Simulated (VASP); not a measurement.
# InRh (Pm-3m) in VASP: further runs

The runs below take InRh through relaxation of the atoms, with r2SCAN.

Program: VASP 6.6.1. These are calculated values, not measurements. Logs are shortened: lines on timing, memory, paths and dates and some standing lists are left out, and cuts for length are marked.

## (1) The cell of the first run

It takes space group Pm-3m (No. 221, cubic). The conventional cell has a = 3.227 Å, b = 3.227 Å, c = 3.227 Å, α = 90.00°, β = 90.00°, γ = 90.00°. In (site symmetry m-3m) has 8 Rh at 2.79 Å and 6 In at 3.23 Å within 3.7 Å. Rh (site symmetry m-3m) has 8 In at 2.79 Å and 6 Rh at 3.23 Å within 3.7 Å.

## (2) Relaxation of the atoms, r2SCAN

POSCAR reads:

```
InRh
1.0
    3.2268714300      0.0000000000      0.0000000000
    0.0000000000      3.2268714300      0.0000000000
    0.0000000000      0.0000000000      3.2268714300
In Rh
1 1
Direct
    0.5000000000      0.5000000000      0.5000000000
    0.0000000000      0.0000000000      0.0000000000
```

INCAR.step1 reads:

```
PREC = Accurate
ENCUT = 520
ISMEAR = -1
SIGMA = 0.1
LREAL = False
LASPH = True
NELM = 100
GGA = PE
ALGO = Normal
EDIFF = 1E-4
LWAVE = True
LCHARG = False
LUSENCCL = False
```

INCAR.step2 reads:

```
PREC = Accurate
ENCUT = 520
EDIFF = 1E-6
ISMEAR = -1
SIGMA = 0.1
LREAL = False
LASPH = True
NELM = 100
ALGO = Normal
ISIF = 2
LWAVE = False
LCHARG = False
METAGGA = R2SCAN
LMIXTAU = True
IBRION = 2
NSW = 50
EDIFFG = -0.01
ISTART = 1
LUSENCCL = False
```

KPOINTS reads:

```
Automatic mesh
0
Gamma
  10 10 10
```

Potentials or basis: VASP PAW PBE potentials, release 64 (In_d, Rh_pv).

Launch:

```console
$ cat potpaw_PBE.64/In_d/POTCAR potpaw_PBE.64/Rh_pv/POTCAR > POTCAR
$ cp INCAR.step1 INCAR
$ mpirun -np 1 vasp_std > vasp.out
$ cp INCAR.step2 INCAR
$ mpirun -np 1 vasp_std > vasp.out
```

OUTCAR:

```text
PREC = Accurate
   ENCUT = 520
   EDIFF = 1E-6
   ISMEAR = -1
   LREAL = False
   LASPH = True
   NELM = 100
   ISIF = 2
   METAGGA = R2SCAN
   IBRION = 2
   NSW = 50
   EDIFFG = -0.01
   ISTART = 1

 ion  position               nearest neighbor table
   1  0.500  0.500  0.500-   2 2.79   2 2.79   2 2.79   2 2.79   2 2.79   2 2.79   2 2.79   2 2.79

   2  0.000  0.000  0.000-   1 2.79   1 2.79   1 2.79   1 2.79   1 2.79   1 2.79   1 2.79   1 2.79

  LATTYP: Found a simple cubic cell.
 ALAT       =     3.2268714300

  Lattice vectors:

 A1 = (   3.2268714300,   0.0000000000,   0.0000000000)
 A2 = (   0.0000000000,   3.2268714300,   0.0000000000)
 A3 = (   0.0000000000,   0.0000000000,   3.2268714300)

Analysis of symmetry for initial positions (statically):
=====================================================================
 Subroutine PRICEL returns:
 Original cell was already a primitive cell.

 Routine SETGRP: Setting up the symmetry group for a
 simple cubic supercell.

 Subroutine GETGRP returns: Found 48 space group operations
 (whereof 48 operations were pure point group operations)
 out of a pool of 48 trial point group operations.

The static configuration has the point symmetry O_h .

Analysis of symmetry for dynamics (positions and initial velocities):
=====================================================================
 Subroutine PRICEL returns:
 Original cell was already a primitive cell.

 Routine SETGRP: Setting up the symmetry group for a
 simple cubic supercell.

 Subroutine GETGRP returns: Found 48 space group operations
 (whereof 48 operations were pure point group operations)
 out of a pool of 48 trial point group operations.

The dynamic configuration has the point symmetry O_h .

 Subroutine INISYM returns: Found 48 space group operations
 (whereof 48 operations are pure point group operations),
 and found     1 'primitive' translations

----------------------------------------------------------------------------------------

                                     Primitive cell

  volume of cell :      33.6004

  direct lattice vectors                    reciprocal lattice vectors
     3.226871430  0.000000000  0.000000000     0.309897689  0.000000000  0.000000000
     0.000000000  3.226871430  0.000000000     0.000000000  0.309897689  0.000000000
     0.000000000  0.000000000  3.226871430     0.000000000  0.000000000  0.309897689

  length of vectors
     3.226871430  3.226871430  3.226871430     0.309897689  0.309897689  0.309897689

  position of ions in fractional coordinates (direct lattice)
     0.500000000  0.500000000  0.500000000
     0.000000000  0.000000000  0.000000000

  ion indices of the primitive-cell ions
   primitive index   ion index
                 1           1
                 2           2

----------------------------------------------------------------------------------------

 KPOINTS: Automatic mesh

Automatic generation of k-mesh.
 Grid dimensions read from file:
 generate k-points for:   10   10   10

 Generating k-lattice:

  Cartesian coordinates                     Fractional coordinates (reciprocal lattice)
     0.030989769  0.000000000  0.000000000     0.100000000  0.000000000  0.000000000
     0.000000000  0.030989769  0.000000000     0.000000000  0.100000000  0.000000000
     0.000000000  0.000000000  0.030989769     0.000000000  0.000000000  0.100000000

  Length of vectors
     0.030989769  0.030989769  0.030989769

  Shift w.r.t. Gamma in fractional coordinates (k-lattice)
     0.000000000  0.000000000  0.000000000

 Subroutine IBZKPT returns following result:
 ===========================================

 Found     56 irreducible k-points:

 Following reciprocal coordinates:
            Coordinates               Weight
  0.000000  0.000000  0.000000      1.000000
  0.100000  0.000000  0.000000      6.000000
  0.200000  0.000000  0.000000      6.000000
  0.300000  0.000000  0.000000      6.000000
  0.400000  0.000000  0.000000      6.000000
  0.500000  0.000000  0.000000      3.000000
[... 16 lines left out ...]
  0.200000  0.100000  0.100000     24.000000
  0.300000  0.100000  0.100000     24.000000
 [... further k-points ...]
   k-points           NKPTS =     56   k-points in BZ     NKDIM =     56   number of bands    NBANDS=     18
   number of dos      NEDOS =    301   number of ions     NIONS =      2
   total plane-waves  NPLWV =  13824
   dimension x,y,z NGX =    24 NGY =   24 NGZ =   24
   dimension x,y,z NGXF=    48 NGYF=   48 NGZF=   48
   ions per type =               1   1
   NGX,Y,Z   is equivalent  to a cutoff of  12.36, 12.36, 12.36 a.u.
   NGXF,Y,Z  is equivalent  to a cutoff of  24.73, 24.73, 24.73 a.u.
 SYSTEM =  unknown system
   PREC   = accura    normal or accurate (medium, high low for compatibility)
   ISTART =      1    job   : 0-new  1-cont  2-samecut
   ICHARG =      0    charge: 1-file 2-atom 10-const
   ISPIN  =      1    spin polarized calculation?
   LNONCOLLINEAR =      F non collinear calculations
   LSORBIT =      F    spin-orbit coupling
   LASPH  =      T    aspherical Exc in radial PAW
   ENCUT  =  520.0 eV  38.22 Ry    6.18 a.u.   6.00  6.00  6.00*2*pi/ulx,y,z
   NELM   =    100;   NELMIN=  2; NELMDL=  0     # of ELM steps
   EDIFF  = 0.1E-05   stopping-criterion for ELM
   LREAL  =      F    real-space projection
   EDIFFG = -.1E-01   stopping-criterion for IOM
   NSW    =     50    number of steps for IOM
   IBRION =      2    ionic relax: 0-MD 1-quasi-New 2-CG
   NFREE  =      1    steps in history (QN), initial steepest desc. (CG)
   ISIF   =      2    stress and relaxation
   ISYM   =      2    0-nonsym 1-usesym 2-fastsym
   POTIM  = 0.5000    time-step for ionic-motion
   TEBEG  =    0.0;   TEEND  =   0.0 temperature during run
   PSTRESS=    0.0 pullay stress
   NELECT =      28.0000    total number of electrons
   NUPDOWN=      -1.0000    fix difference up-down
   EMIN   =  10.00;   EMAX   =-10.00  energy-range for DOS
   EFERMI =   0.00;   METHOD = LEGACY
   ISMEAR =    -1;   SIGMA  =   0.10  broadening in eV -4-tet -1-fermi 0-gaus
   EFERMI_NEDOS =   21; number of points for ismear=-14 and -15
   IALGO  =     38    algorithm
   IMIX   =      4    mixing-type and parameters
     AMIX     =   0.40;   BMIX     =  1.00
     AMIX_MAG =   1.60;   BMIX_MAG =  1.00
  volume/ion in A,a.u.               =      16.80       113.37
  Fermi-wavevector in a.u.,A,eV,Ry     =   1.540562  2.911240 32.291132  2.373331
  Thomas-Fermi vector in A             =   2.646632
   LORBIT       =      0    0 simple, 1 ext, 2 COOP (PROOUT), +10 PAW based schemes
   METAGGA = R2SCAN    functional components
   LHFCALC =     F    Hartree Fock is set to
   AEXX    =    0.0000 exact exchange contribution
   IVDW    =     0    specifies the selected vdW correction
   LEPSILON=     F    determine dielectric tensor
   LRPA    =     F    only Hartree local field effects (RPA)
 conjugate gradient relaxation of ions
 non-spin polarized calculation
  energy-cutoff  :      520.00
  volume of cell :       33.60
 maximum number of plane-waves:       922
 NGX is ok and might be reduce to    24
   NGX = 11   NGY = 11   NGZ = 11

 number of electron      28.0000003 magnetization

 Free energy of the ion-electron system (eV)
  ---------------------------------------------------
  ext. energy  EPLUGINS =         0.00000000
  ---------------------------------------------------
  free energy    TOTEN  =       -47.73185320 eV

  energy without entropy =      -47.69720820  energy(sigma->0) =      -47.71453070

 E-fermi :  11.0660     XC(G=0): -13.6964

 val. band max:       11.0655063976   @ k =   0.4000   0.4000   0.0000
 cond. band min:      11.0786055567   @ k =   0.4000   0.4000   0.3000
 fundamental gap:      0.0130991591
 Fermi energy:        11.0659731400

 k-point     1 :       0.0000    0.0000    0.0000
  band No.  band energies     occupation
      1     -36.4465      2.00000
      2     -36.4465      2.00000
      3     -36.4465      2.00000
      4      -4.4706      2.00000
      5      -4.4706      2.00000
      6      -3.9907      2.00000
[... 10 lines left out ...]
     17      15.9135      0.00000
     18      22.3773      0.00000

 k-point     2 :       0.1000    0.0000    0.0000
  band No.  band energies     occupation
      1     -36.4528      2.00000
      2     -36.4460      2.00000
      3     -36.4460      2.00000
      4      -4.4635      2.00000
      5      -4.4309      2.00000
      6      -4.0021      2.00000
[... 10 lines left out ...]
     17      16.3003      0.00000
     18      22.5829      0.00000

 k-point     3 :       0.2000    0.0000    0.0000
  band No.  band energies     occupation
      1     -36.4695      2.00000
      2     -36.4448      2.00000
      3     -36.4448      2.00000
      4      -4.4447      2.00000
      5      -4.3270      2.00000
      6      -4.0317      2.00000
[... 10 lines left out ...]
     17      17.3351      0.00000
     18      22.3767      0.00000

 k-point     4 :       0.3000    0.0000    0.0000
  band No.  band energies     occupation
      1     -36.4900      2.00000
      2     -36.4434      2.00000
      3     -36.4434      2.00000
      4      -4.4214      2.00000
      5      -4.1991      2.00000
      6      -4.0680      2.00000
[... 10 lines left out ...]
     17      18.8065      0.00000
     18      21.9033      0.00000

 k-point     5 :       0.4000    0.0000    0.0000
  band No.  band energies     occupation
      1     -36.5065      2.00000
      2     -36.4422      2.00000
      3     -36.4422      2.00000
      4      -4.4024      2.00000
      5      -4.0971      2.00000
      6      -4.0971      2.00000
[... 10 lines left out ...]
     17      20.5600      0.00000
     18      21.5415      0.00000

 k-point     6 :       0.5000    0.0000    0.0000
  band No.  band energies     occupation
      1     -36.5128      2.00000
      2     -36.4417      2.00000
      3     -36.4417      2.00000
      4      -4.3952      2.00000
      5      -4.1082      2.00000
      6      -4.1082      2.00000
[... 10 lines left out ...]
     17      22.1672      0.00000
     18      22.1672      0.00000

 k-point     7 :       0.1000    0.1000    0.0000
  band No.  band energies     occupation
      1     -36.4526      2.00000
      2     -36.4521      2.00000
      3     -36.4456      2.00000
      4      -4.4409      2.00000
      5      -4.4069      2.00000
      6      -4.0156      2.00000
[... 10 lines left out ...]
     17      16.6544      0.00000
     18      22.6139      0.00000

 k-point     8 :       0.2000    0.1000    0.0000
  band No.  band energies     occupation
      1     -36.4689      2.00000
      2     -36.4511      2.00000
      3     -36.4443      2.00000
      4      -4.4175      2.00000
      5      -4.3084      2.00000
      6      -4.0505      2.00000
[... 10 lines left out ...]
     17      17.6175      0.00000
     18      22.3661      0.00000
[... 229 lines left out ...]
     17      16.1877      0.00000
     18      21.5266      0.00000

 k-point    20 :       0.5000    0.4000    0.0000
  band No.  band energies     occupation
      1     -36.5057      2.00000
      2     -36.4989      2.00000
      3     -36.4364      2.00000
      4      -4.3848      2.00000
      5      -4.2553      2.00000
      6      -4.1553      2.00000
[... 10 lines left out ...]
     17      15.2899      0.00000
     18      21.6040      0.00000

 k-point    21 :       0.5000    0.5000    0.0000
  band No.  band energies     occupation
      1     -36.5049      2.00000
      2     -36.5049      2.00000
      3     -36.4358      2.00000
      4      -4.4120      2.00000
      5      -4.2493      2.00000
      6      -4.1603      2.00000
[... 10 lines left out ...]
     17      14.7548      0.00000
     18      21.5287      0.00000

 k-point    22 :       0.1000    0.1000    0.1000
  band No.  band energies     occupation
      1     -36.4524      2.00000
      2     -36.4516      2.00000
      3     -36.4516      2.00000
      4      -4.4007      2.00000
      5      -4.4007      2.00000
      6      -4.0184      2.00000
[... 10 lines left out ...]
     17      15.5799      0.00000
     18      23.6771      0.00000

 k-point    23 :       0.2000    0.1000    0.1000
  band No.  band energies     occupation
      1     -36.4684      2.00000
      2     -36.4507      2.00000
      3     -36.4504      2.00000
      4      -4.3846      2.00000
      5      -4.2957      2.00000
      6      -4.0532      2.00000
[... 10 lines left out ...]
     17      16.5126      0.00000
     18      23.3147      0.00000

 k-point    24 :       0.3000    0.1000    0.1000
  band No.  band energies     occupation
      1     -36.4887      2.00000
      2     -36.4491      2.00000
      3     -36.4489      2.00000
      4      -4.3645      2.00000
      5      -4.1664      2.00000
      6      -4.1020      2.00000
[... 10 lines left out ...]
     17      17.7491      0.00000
     18      22.7869      0.00000

 [... further k-points ...]

------------------------ aborting loop because EDIFF is reached ----------------------------------------

  FORCE on cell =-STRESS in cart. coord.  units (eV):
  Direction    XX          YY          ZZ          XY          YZ          ZX
  --------------------------------------------------------------------------------------
  -------------------------------------------------------------------------------------
  Total       -0.5334376     -0.5334376     -0.5334376     -0.0000000      0.0000000     -0.0000000
  in kB      -25.4360228    -25.4360228    -25.4360228     -0.0000000      0.0000000     -0.0000000
  external PRESSURE =     -25.4360228 kB  Pullay stress =       0.0000000 kB

 VOLUME and BASIS-vectors are now :
 -----------------------------------------------------------------------------
  energy-cutoff  :      520.00
  volume of cell :       33.60
      direct lattice vectors                 reciprocal lattice vectors
     3.226871430  0.000000000  0.000000000     0.309897689  0.000000000  0.000000000
     0.000000000  3.226871430  0.000000000     0.000000000  0.309897689  0.000000000
     0.000000000  0.000000000  3.226871430     0.000000000  0.000000000  0.309897689

 POSITION                                       TOTAL-FORCE (eV/Angst)
 -----------------------------------------------------------------------------------
      1.61344      1.61344      1.61344         0.000000      0.000000      0.000000
      0.00000      0.00000      0.00000         0.000000      0.000000      0.000000
 -----------------------------------------------------------------------------------
    total drift:                                0.000000      0.000000     -0.000000

  FREE ENERGIE OF THE ION-ELECTRON SYSTEM (eV)
  ---------------------------------------------------
  free  energy   TOTEN  =       -47.7318532005 eV

  energy  without entropy=      -47.6972082004  energy(sigma->0) =      -47.71453070

 reached required accuracy - stopping structural energy minimisation
```

Wall time 2.7 min (1 × NVIDIA H100 80GB with 1 thread of AMD EPYC 7R13 (Zen 3), shared host); peak memory 1.3 GiB.

Results:

```
Free energy             : -47.7319 eV
Pressure after relaxing : -2.5 GPa
Band gap on the k mesh  : zero (bands 14 and 15 overlap by 2.20 eV)
```

Final structure:
```
In Rh
1.0
     3.22687    0.00000    0.00000
     0.00000    3.22687    0.00000
     0.00000    0.00000    3.22687
In Rh
1 1
Direct
  0.50000 0.50000 0.50000
  0.00000 0.00000 0.00000
```

Caveat: the relaxation stopped at its first step, so nothing moved; the PAW data sets were made with another functional, which shifts forces and pressure a little; spin-orbit coupling is left out, which moves the levels of the heavy elements.

[end of part 1 of 2]

The gap in the log of VASP goes by the Fermi energy; the results here count the filled bands.